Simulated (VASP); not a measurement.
# YS (I4/mmm) in VASP: a series of runs

The runs below take YS through single point, with r2SCAN.

Everything below comes from runs of VASP 6.6.1. Logs are shortened: lines on timing, memory, paths and dates and some standing lists are left out, and cuts for length are marked.

## Step 1: The cell of the first run

Symmetry: I4/mmm, No. 139, tetragonal system. The conventional cell has a = 3.997 Å, b = 3.997 Å, c = 5.570 Å, α = 90.00°, β = 90.00°, γ = 90.00°. Y (site symmetry 4/mmm) has 6 S at 2.78 to 2.83 Å within 3.7 Å. S (site symmetry 4/mmm) has 6 Y at 2.78 to 2.83 Å within 3.7 Å.

## Step 2: Single point, r2SCAN (strain +0.030 along x and y, +0.015 along z)

File POSCAR:

```
YS
1.0
    0.0000000000      2.8259595000      2.7848047500
    2.8259595000      0.0000000000      2.7848047500
    2.8259595000      2.8259595000      0.0000000000
Y S
1 1
Direct
    0.5000000000      0.5000000000      0.5000000000
    0.0000000000      0.0000000000      0.0000000000
```

File INCAR.step1:

```
PREC     = Accurate       # precision mode
ENCUT    = 520            # plane-wave cutoff, eV
ISMEAR   = 0              # smearing method
SIGMA    = 0.15           # smearing width, eV
LREAL    = F              # projectors in reciprocal space
LASPH    = T              # aspherical terms in the spheres
NELM     = 80             # most SCF steps
NBANDS   = 16             # bands
GGA      = PE             # functional
ALGO     = Normal         # electronic algorithm
EDIFF    = 1E-4           # SCF threshold, eV
LWAVE    = T              # write WAVECAR
LCHARG   = F              # write CHGCAR
```

File INCAR.step2:

```
PREC     = Accurate       # precision mode
ENCUT    = 520            # plane-wave cutoff, eV
EDIFF    = 1E-6           # SCF threshold, eV
ISMEAR   = 0              # smearing method
SIGMA    = 0.15           # smearing width, eV
LREAL    = F              # projectors in reciprocal space
LASPH    = T              # aspherical terms in the spheres
NELM     = 80             # most SCF steps
ALGO     = Normal         # electronic algorithm
ISIF     = 2              # what is computed and relaxed
LWAVE    = F              # write WAVECAR
LCHARG   = F              # write CHGCAR
METAGGA  = R2SCAN         # meta-GGA
LMIXTAU  = T            
NBANDS   = 16             # bands
ISTART   = 1
```

File KPOINTS:

```
regular mesh
0
Gamma
  16 16 16
```

Potentials or basis: VASP PAW PBE potentials, release 64 (Y_sv, S).

Started as:

```bash
$ cat potpaw_PBE.64/Y_sv/POTCAR potpaw_PBE.64/S/POTCAR > POTCAR
$ cp INCAR.step1 INCAR
$ mpirun -np 1 vasp_std > vasp.out
$ cp INCAR.step2 INCAR
$ mpirun -np 1 vasp_std > vasp.out
```

OUTCAR:

```text
PREC = Accurate
   ENCUT = 520
   EDIFF = 1E-6
   ISMEAR = 0
   LREAL = F
   LASPH = T
   NELM = 80
   ISIF = 2
   METAGGA = R2SCAN
   ISTART = 1

 ion  position               nearest neighbor table
   1  0.500  0.500  0.500-   2 2.78   2 2.78   2 2.83   2 2.83   2 2.83   2 2.83
   2  0.000  0.000  0.000-   1 2.78   1 2.78   1 2.83   1 2.83   1 2.83   1 2.83

  LATTYP: Found a body centered tetragonal cell.
 ALAT       =     3.9965102516
 C/A-ratio  =     1.3936182192

  Lattice vectors:

 A1 = (   0.0000000000,  -2.8259595000,  -2.7848047500)
 A2 = (   0.0000000000,   2.8259595000,  -2.7848047500)
 A3 = (   2.8259595000,   0.0000000000,   2.7848047500)

Analysis of symmetry for initial positions (statically):
=====================================================================
 Subroutine PRICEL returns:
 Original cell was already a primitive cell.

 Routine SETGRP: Setting up the symmetry group for a
 body centered tetragonal supercell.

 Subroutine GETGRP returns: Found 16 space group operations
 (whereof 16 operations were pure point group operations)
 out of a pool of 16 trial point group operations.

The static configuration has the point symmetry D_4h.

Analysis of symmetry for dynamics (positions and initial velocities):
=====================================================================
 Subroutine PRICEL returns:
 Original cell was already a primitive cell.

 Routine SETGRP: Setting up the symmetry group for a
 body centered tetragonal supercell.

 Subroutine GETGRP returns: Found 16 space group operations
 (whereof 16 operations were pure point group operations)
 out of a pool of 16 trial point group operations.

The dynamic configuration has the point symmetry D_4h.

 Subroutine INISYM returns: Found 16 space group operations
 (whereof 16 operations are pure point group operations),
 and found     1 'primitive' translations

----------------------------------------------------------------------------------------

                                     Primitive cell

  volume of cell :      44.4792

  direct lattice vectors                    reciprocal lattice vectors
     0.000000000  2.825959500  2.784804750    -0.176931057  0.176931057  0.179545801
     2.825959500  0.000000000  2.784804750     0.176931057 -0.176931057  0.179545801
     2.825959500  2.825959500  0.000000000     0.176931057  0.176931057 -0.179545801

  length of vectors
     3.967516174  3.967516174  3.996510252     0.307970603  0.307970603  0.307970603

  position of ions in fractional coordinates (direct lattice)
     0.500000000  0.500000000  0.500000000
     0.000000000  0.000000000  0.000000000

  ion indices of the primitive-cell ions
   primitive index   ion index
                 1           1
                 2           2

----------------------------------------------------------------------------------------

 KPOINTS: regular mesh

Automatic generation of k-mesh.
 Grid dimensions read from file:
 generate k-points for:   16   16   16

 Generating k-lattice:

  Cartesian coordinates                     Fractional coordinates (reciprocal lattice)
    -0.011058191  0.011058191  0.011221613     0.062500000  0.000000000  0.000000000
     0.011058191 -0.011058191  0.011221613     0.000000000  0.062500000  0.000000000
     0.011058191  0.011058191 -0.011221613    -0.000000000 -0.000000000  0.062500000

  Length of vectors
     0.019248163  0.019248163  0.019248163

  Shift w.r.t. Gamma in fractional coordinates (k-lattice)
     0.000000000  0.000000000  0.000000000

 Subroutine IBZKPT returns following result:
 ===========================================

 Found    349 irreducible k-points:

 Following reciprocal coordinates:
            Coordinates               Weight
  0.000000  0.000000  0.000000      1.000000
  0.062500  0.000000  0.000000      8.000000
  0.125000  0.000000  0.000000      8.000000
  0.187500 -0.000000  0.000000      8.000000
  0.250000  0.000000  0.000000      8.000000
  0.312500  0.000000  0.000000      8.000000
[... 16 lines left out ...]
 -0.125000  0.062500  0.000000      8.000000
 -0.062500  0.062500  0.000000      4.000000
 [... further k-points ...]
   k-points           NKPTS =    349   k-points in BZ     NKDIM =    349   number of bands    NBANDS=     16
   number of dos      NEDOS =    301   number of ions     NIONS =      2
   total plane-waves  NPLWV =  27000
   dimension x,y,z NGX =    30 NGY =   30 NGZ =   30
   dimension x,y,z NGXF=    60 NGYF=   60 NGZF=   60
   ions per type =               1   1
   NGX,Y,Z   is equivalent  to a cutoff of  12.57, 12.57, 12.48 a.u.
   NGXF,Y,Z  is equivalent  to a cutoff of  25.14, 25.14, 24.96 a.u.
 SYSTEM =  unknown system
   PREC   = accura    normal or accurate (medium, high low for compatibility)
   ISTART =      1    job   : 0-new  1-cont  2-samecut
   ICHARG =      0    charge: 1-file 2-atom 10-const
   ISPIN  =      1    spin polarized calculation?
   LNONCOLLINEAR =      F non collinear calculations
   LSORBIT =      F    spin-orbit coupling
   LASPH  =      T    aspherical Exc in radial PAW
   ENCUT  =  520.0 eV  38.22 Ry    6.18 a.u.   7.38  7.38  7.43*2*pi/ulx,y,z
   NELM   =     80;   NELMIN=  2; NELMDL=  0     # of ELM steps
   EDIFF  = 0.1E-05   stopping-criterion for ELM
   LREAL  =      F    real-space projection
   EDIFFG = 0.1E-04   stopping-criterion for IOM
   NSW    =      0    number of steps for IOM
   IBRION =     -1    ionic relax: 0-MD 1-quasi-New 2-CG
   NFREE  =      0    steps in history (QN), initial steepest desc. (CG)
   ISIF   =      2    stress and relaxation
   ISYM   =      2    0-nonsym 1-usesym 2-fastsym
   POTIM  = 0.5000    time-step for ionic-motion
   TEBEG  =    0.0;   TEEND  =   0.0 temperature during run
   PSTRESS=    0.0 pullay stress
   NELECT =      17.0000    total number of electrons
   NUPDOWN=      -1.0000    fix difference up-down
   EMIN   =  10.00;   EMAX   =-10.00  energy-range for DOS
   EFERMI =   0.00;   METHOD = LEGACY
   ISMEAR =     0;   SIGMA  =   0.15  broadening in eV -4-tet -1-fermi 0-gaus
   EFERMI_NEDOS =   21; number of points for ismear=-14 and -15
   IALGO  =     38    algorithm
   IMIX   =      4    mixing-type and parameters
     AMIX     =   0.40;   BMIX     =  1.00
     AMIX_MAG =   1.60;   BMIX_MAG =  1.00
  volume/ion in A,a.u.               =      22.24       150.08
  Fermi-wavevector in a.u.,A,eV,Ry     =   1.188062  2.245111 19.204490  1.411490
  Thomas-Fermi vector in A             =   2.324199
   LORBIT       =      0    0 simple, 1 ext, 2 COOP (PROOUT), +10 PAW based schemes
   METAGGA = R2SCAN    functional components
   LHFCALC =     F    Hartree Fock is set to
   AEXX    =    0.0000 exact exchange contribution
   IVDW    =     0    specifies the selected vdW correction
   LEPSILON=     F    determine dielectric tensor
   LRPA    =     F    only Hartree local field effects (RPA)
 non-spin polarized calculation
 Gauss-broadening in eV      SIGMA  =   0.15
  energy-cutoff  :      520.00
  volume of cell :       44.48
 maximum number of plane-waves:      1235
 NGX is ok and might be reduce to    30
   NGX = 15   NGY = 15   NGZ = 15

 number of electron      17.0000000 magnetization

 Free energy of the ion-electron system (eV)
  ---------------------------------------------------
  ext. energy  EPLUGINS =         0.00000000
  ---------------------------------------------------
  free energy    TOTEN  =       -32.80189401 eV

  energy without entropy =      -32.79196231  energy(sigma->0) =      -32.79692816

 E-fermi :   6.6103     XC(G=0): -10.6950

 val. band max:        6.6087843056   @ k =   0.3750  -0.0000   0.1250
 cond. band min:       6.6109654375   @ k =   0.4375   0.0625   0.1875
 fundamental gap:      0.0021811318
 Fermi energy:         6.6102542126

 k-point     1 :       0.0000    0.0000    0.0000
  band No.  band energies     occupation
      1     -38.7960      2.00000
      2     -18.0696      2.00000
      3     -18.0696      2.00000
      4     -18.0651      2.00000
      5      -9.2705      2.00000
      6       2.6237      2.00000
[... 8 lines left out ...]
     15      13.6349      0.00000
     16      18.4339      0.00000

 k-point     2 :       0.0625    0.0000    0.0000
  band No.  band energies     occupation
      1     -38.7952      2.00000
      2     -18.0816      2.00000
      3     -18.0706      2.00000
      4     -18.0671      2.00000
      5      -9.2328      2.00000
      6       2.4261      2.00000
[... 8 lines left out ...]
     15      13.8034      0.00000
     16      18.1548      0.00000

 k-point     3 :       0.1250    0.0000    0.0000
  band No.  band energies     occupation
      1     -38.7929      2.00000
      2     -18.1188      2.00000
      3     -18.0736      2.00000
      4     -18.0696      2.00000
      5      -9.1244      2.00000
      6       1.9166      2.00000
[... 8 lines left out ...]
     15      14.2482      0.00000
     16      17.4081      0.00000

 k-point     4 :       0.1875   -0.0000    0.0000
  band No.  band energies     occupation
      1     -38.7896      2.00000
      2     -18.1738      2.00000
      3     -18.0781      2.00000
      4     -18.0730      2.00000
      5      -8.9588      2.00000
      6       1.2809      2.00000
[... 8 lines left out ...]
     15      14.6745      0.00000
     16      16.8088      0.00000
[... 324 lines left out ...]
 k-point    22 :      -0.1875    0.0625    0.0000
  band No.  band energies     occupation
      1     -38.7878      2.00000
      2     -18.1947      2.00000
      3     -18.0855      2.00000
      4     -18.0759      2.00000
      5      -8.8829      2.00000
      6       0.9863      2.00000
[... 8 lines left out ...]
     15      14.7576      0.00000
     16      15.8265      0.00000

 k-point    23 :      -0.1250    0.0625    0.0000
  band No.  band energies     occupation
      1     -38.7914      2.00000
      2     -18.1394      2.00000
      3     -18.0795      2.00000
      4     -18.0720      2.00000
      5      -9.0541      2.00000
      6       1.5698      2.00000
[... 8 lines left out ...]
     15      14.5341      0.00000
     16      16.5593      0.00000

 k-point    24 :      -0.0625    0.0625    0.0000
  band No.  band energies     occupation
      1     -38.7940      2.00000
      2     -18.0999      2.00000
      3     -18.0725      2.00000
      4     -18.0702      2.00000
      5      -9.1758      2.00000
      6       2.0895      2.00000
[... 8 lines left out ...]
     15      14.0619      0.00000
     16      17.4781      0.00000

 [... further k-points ...]

------------------------ aborting loop because EDIFF is reached ----------------------------------------

  FORCE on cell =-STRESS in cart. coord.  units (eV):
  Direction    XX          YY          ZZ          XY          YZ          ZX
  --------------------------------------------------------------------------------------
  -------------------------------------------------------------------------------------
  Total       -1.5428014     -1.5428014     -0.8478642      0.0000000      0.0000000      0.0000000
  in kB      -55.5730209    -55.5730209    -30.5407909      0.0000000      0.0000000      0.0000000
  external PRESSURE =     -47.2289442 kB  Pullay stress =       0.0000000 kB

 VOLUME and BASIS-vectors are now :
 -----------------------------------------------------------------------------
  energy-cutoff  :      520.00
  volume of cell :       44.48
      direct lattice vectors                 reciprocal lattice vectors
     0.000000000  2.825959500  2.784804750    -0.176931057  0.176931057  0.179545801
     2.825959500  0.000000000  2.784804750     0.176931057 -0.176931057  0.179545801
     2.825959500  2.825959500  0.000000000     0.176931057  0.176931057 -0.179545801

 POSITION                                       TOTAL-FORCE (eV/Angst)
 -----------------------------------------------------------------------------------
      2.82596      2.82596      2.78480         0.000000     -0.000000      0.000000
      0.00000      0.00000      0.00000        -0.000000      0.000000     -0.000000
 -----------------------------------------------------------------------------------
    total drift:                                0.000000     -0.000000      0.000000

  FREE ENERGIE OF THE ION-ELECTRON SYSTEM (eV)
  ---------------------------------------------------
  free  energy   TOTEN  =       -32.8018940119 eV

  energy  without entropy=      -32.7919623096  energy(sigma->0) =      -32.79692816
```

It took 13 min on 1 thread of Intel Xeon 6975P-C (Granite Rapids), shared host; peak memory 0.4 GiB.

Results:

```
Free energy            : -32.8019 eV
Pressure               : -4.7 GPa
Band gap on the k mesh : zero (an odd number of electrons rules out a gap without spin polarisation)
```

Caveat: the cell differs from its parent crystal (strain +0.030 along x and y, +0.015 along z); the cell stands under tension; the PAW data sets were made with another functional, which shifts forces and pressure a little; an odd number of electrons without spin polarisation forces a metal; a magnetic or distorted state may lie lower.

## Step 3: Single point, r2SCAN (strain +0.000 along x and y, -0.015 along z)

File POSCAR:

```
YS
1.0
    0.0000000000      2.7436500000      2.7024952500
    2.7436500000      0.0000000000      2.7024952500
    2.7436500000      2.7436500000      0.0000000000
Y S
1 1
Direct
    0.5000000000      0.5000000000      0.5000000000
    0.0000000000      0.0000000000      0.0000000000
```

File INCAR.step1:

```
ALGO = Normal
EDIFF = 1E-4
ENCUT = 520
GGA = PE
ISMEAR = 0
LASPH = T
LCHARG = F
LREAL = F
LWAVE = T
NBANDS = 16
NELM = 100
PREC = Accurate
SIGMA = 0.15
```

File INCAR.step2:

```
ALGO = Normal
EDIFF = 1E-7
ENCUT = 520
ISIF = 2
ISMEAR = 0
ISTART = 1
LASPH = T
LCHARG = F
LMIXTAU = T
LREAL = F
LWAVE = F
METAGGA = R2SCAN
NBANDS = 16
NELM = 100
PREC = Accurate
SIGMA = 0.15
```

File KPOINTS:

```
k-points
0
Gamma
  16 16 16
```

Potentials or basis: VASP PAW PBE potentials, release 64 (Y_sv, S).

Started as:

```bash
$ cat potpaw_PBE.64/Y_sv/POTCAR potpaw_PBE.64/S/POTCAR > POTCAR
$ cp INCAR.step1 INCAR
$ mpirun -np 1 vasp_std > vasp.out
$ cp INCAR.step2 INCAR
$ mpirun -np 1 vasp_std > vasp.out
```

It took 8.2 min on 1 thread of Intel Xeon 6975P-C (Granite Rapids), shared host; peak memory 0.37 GiB.

Results (log left out):

| Property | Result |
| --- | --- |
| Free energy | -32.8188 eV |
| Pressure | 3.9 GPa |
| Band gap on the k mesh | zero (an odd number of electrons rules out a gap without spin polarisation) |

Stress tensor (GPa, compression positive):
```
2.57 0.00 0.00
0.00 2.57 0.00
0.00 0.00 6.47
```

Levels at points of the mesh, in eV from the Fermi level:
```tsv
k point	band 6	band 7	band 8	band 9	band 10	band 11	band 12	band 13
(0.00, 0.00, 0.00)	-3.95	-3.95	-3.90	-0.27	-0.27	-0.11	0.64	0.69
(0.50, 0.00, 0.00)	-7.68	-5.83	-5.82	2.16	2.87	2.94	2.98	6.02
(0.50, 0.50, 0.00)	-6.03	-4.70	-4.70	-2.46	2.02	3.62	3.98	3.98
(0.50, 0.00, 0.50)	-6.13	-4.65	-4.62	-2.46	1.95	3.66	3.93	4.06
```

Caveat: the cell differs from its parent crystal (strain +0.000 along x and y, -0.015 along z); the cell stands under pressure; the PAW data sets were made with another functional, which shifts forces and pressure a little; an odd number of electrons without spin polarisation forces a metal; a magnetic or distorted state may lie lower.

[end of part 1 of 2]
